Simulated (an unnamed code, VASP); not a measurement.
**ZrSi17N24 (a cell with a defect) in VASP and in the unnamed code**

```
CELL_PARAMETERS angstrom
7.60440 0.00000 0.00000
-3.80220 6.58560 0.00000
0.00000 0.00000 8.71890
ATOMIC_POSITIONS crystal
Zr 0.76848 0.17456 0.08333
Si 0.76848 0.17456 0.41667
Si 0.76848 0.17456 0.75000
Si 0.59392 0.76848 0.25000
Si 0.59392 0.76848 0.58333
Si 0.59392 0.76848 0.91667
Si 0.82544 0.59392 0.08333
Si 0.82544 0.59392 0.41667
Si 0.82544 0.59392 0.75000
Si 0.23152 0.82544 0.25000
Si 0.23152 0.82544 0.58333
Si 0.23152 0.82544 0.91667
Si 0.40608 0.23152 0.08333
Si 0.40608 0.23152 0.41667
Si 0.40608 0.23152 0.75000
Si 0.17456 0.40608 0.25000
Si 0.17456 0.40608 0.58333
Si 0.17456 0.40608 0.91667
N 0.03050 0.33024 0.08333
N 0.03050 0.33024 0.41667
N 0.03050 0.33024 0.75000
N 0.70026 0.03050 0.25000
N 0.70026 0.03050 0.58333
N 0.70026 0.03050 0.91667
N 0.66976 0.70026 0.08333
N 0.66976 0.70026 0.41667
N 0.66976 0.70026 0.75000
N 0.96950 0.66976 0.25000
N 0.96950 0.66976 0.58333
N 0.96950 0.66976 0.91667
N 0.29974 0.96950 0.08333
N 0.29974 0.96950 0.41667
N 0.29974 0.96950 0.75000
N 0.33024 0.29974 0.25000
N 0.33024 0.29974 0.58333
N 0.33024 0.29974 0.91667
N 0.66667 0.33333 0.08333
N 0.66667 0.33333 0.41667
N 0.66667 0.33333 0.75000
N 0.33333 0.66667 0.25000
N 0.33333 0.66667 0.58333
N 0.33333 0.66667 0.91667
```

Alike in both runs: task electric field gradients; functional PBE; k mesh 3 × 3 × 2; occupations fermi-dirac, width 0.01 eV; no spin polarisation.

```csv
,VASP,unnamed code
version,VASP 6.6.1,unnamed code
potentials or method,"VASP PAW PBE potentials, release 64 (Zr_sv, Si, N)","plane-wave PAW, scalar-relativistic"
plane-wave cutoff (eV),520,420
valence electrons in the cell,200,200
```

|  | VASP | unnamed code | unnamed code less VASP |
| --- | --- | --- | --- |
| gap on the k mesh at the Fermi level (eV) | 4.24 | 4.25 | +0.010 |
| pressure (GPa) | 17.3 | 17.5 | +0.14 |
| largest component of the traceless stress (GPa) | 1.22 | 1.24 | +0.027 |
| rms of the force components (eV/Å) | 2.279 | 2.247 | -0.0321 |
| Vzz of the field gradient on the site that differs most (V/Å²) | -44.7 | -47.6 | -2.84 |

Atom by atom the forces differ by 0.032 eV/Å (rms over components). The unnamed code warned: «gradients_without_spin_orbit».

Caveats: so large a pressure means that the cell lies far from this level's equilibrium, or that cutoff or potentials fall short (VASP).

How long it took:

- unnamed code: 52 s of wall time on 1 thread of an Intel Xeon 6975P-C (Granite Rapids), started by `dft run input.yaml --threads 1 --pin off --max-ram 3072MiB --backend cpu --events-out ev --progress --plain --runs-dir out`.

Each run was timed once on a shared host, so it is rough. A run may also have computed things that aren't shown. The unnamed code was a development build. These times show the scale of the cost.
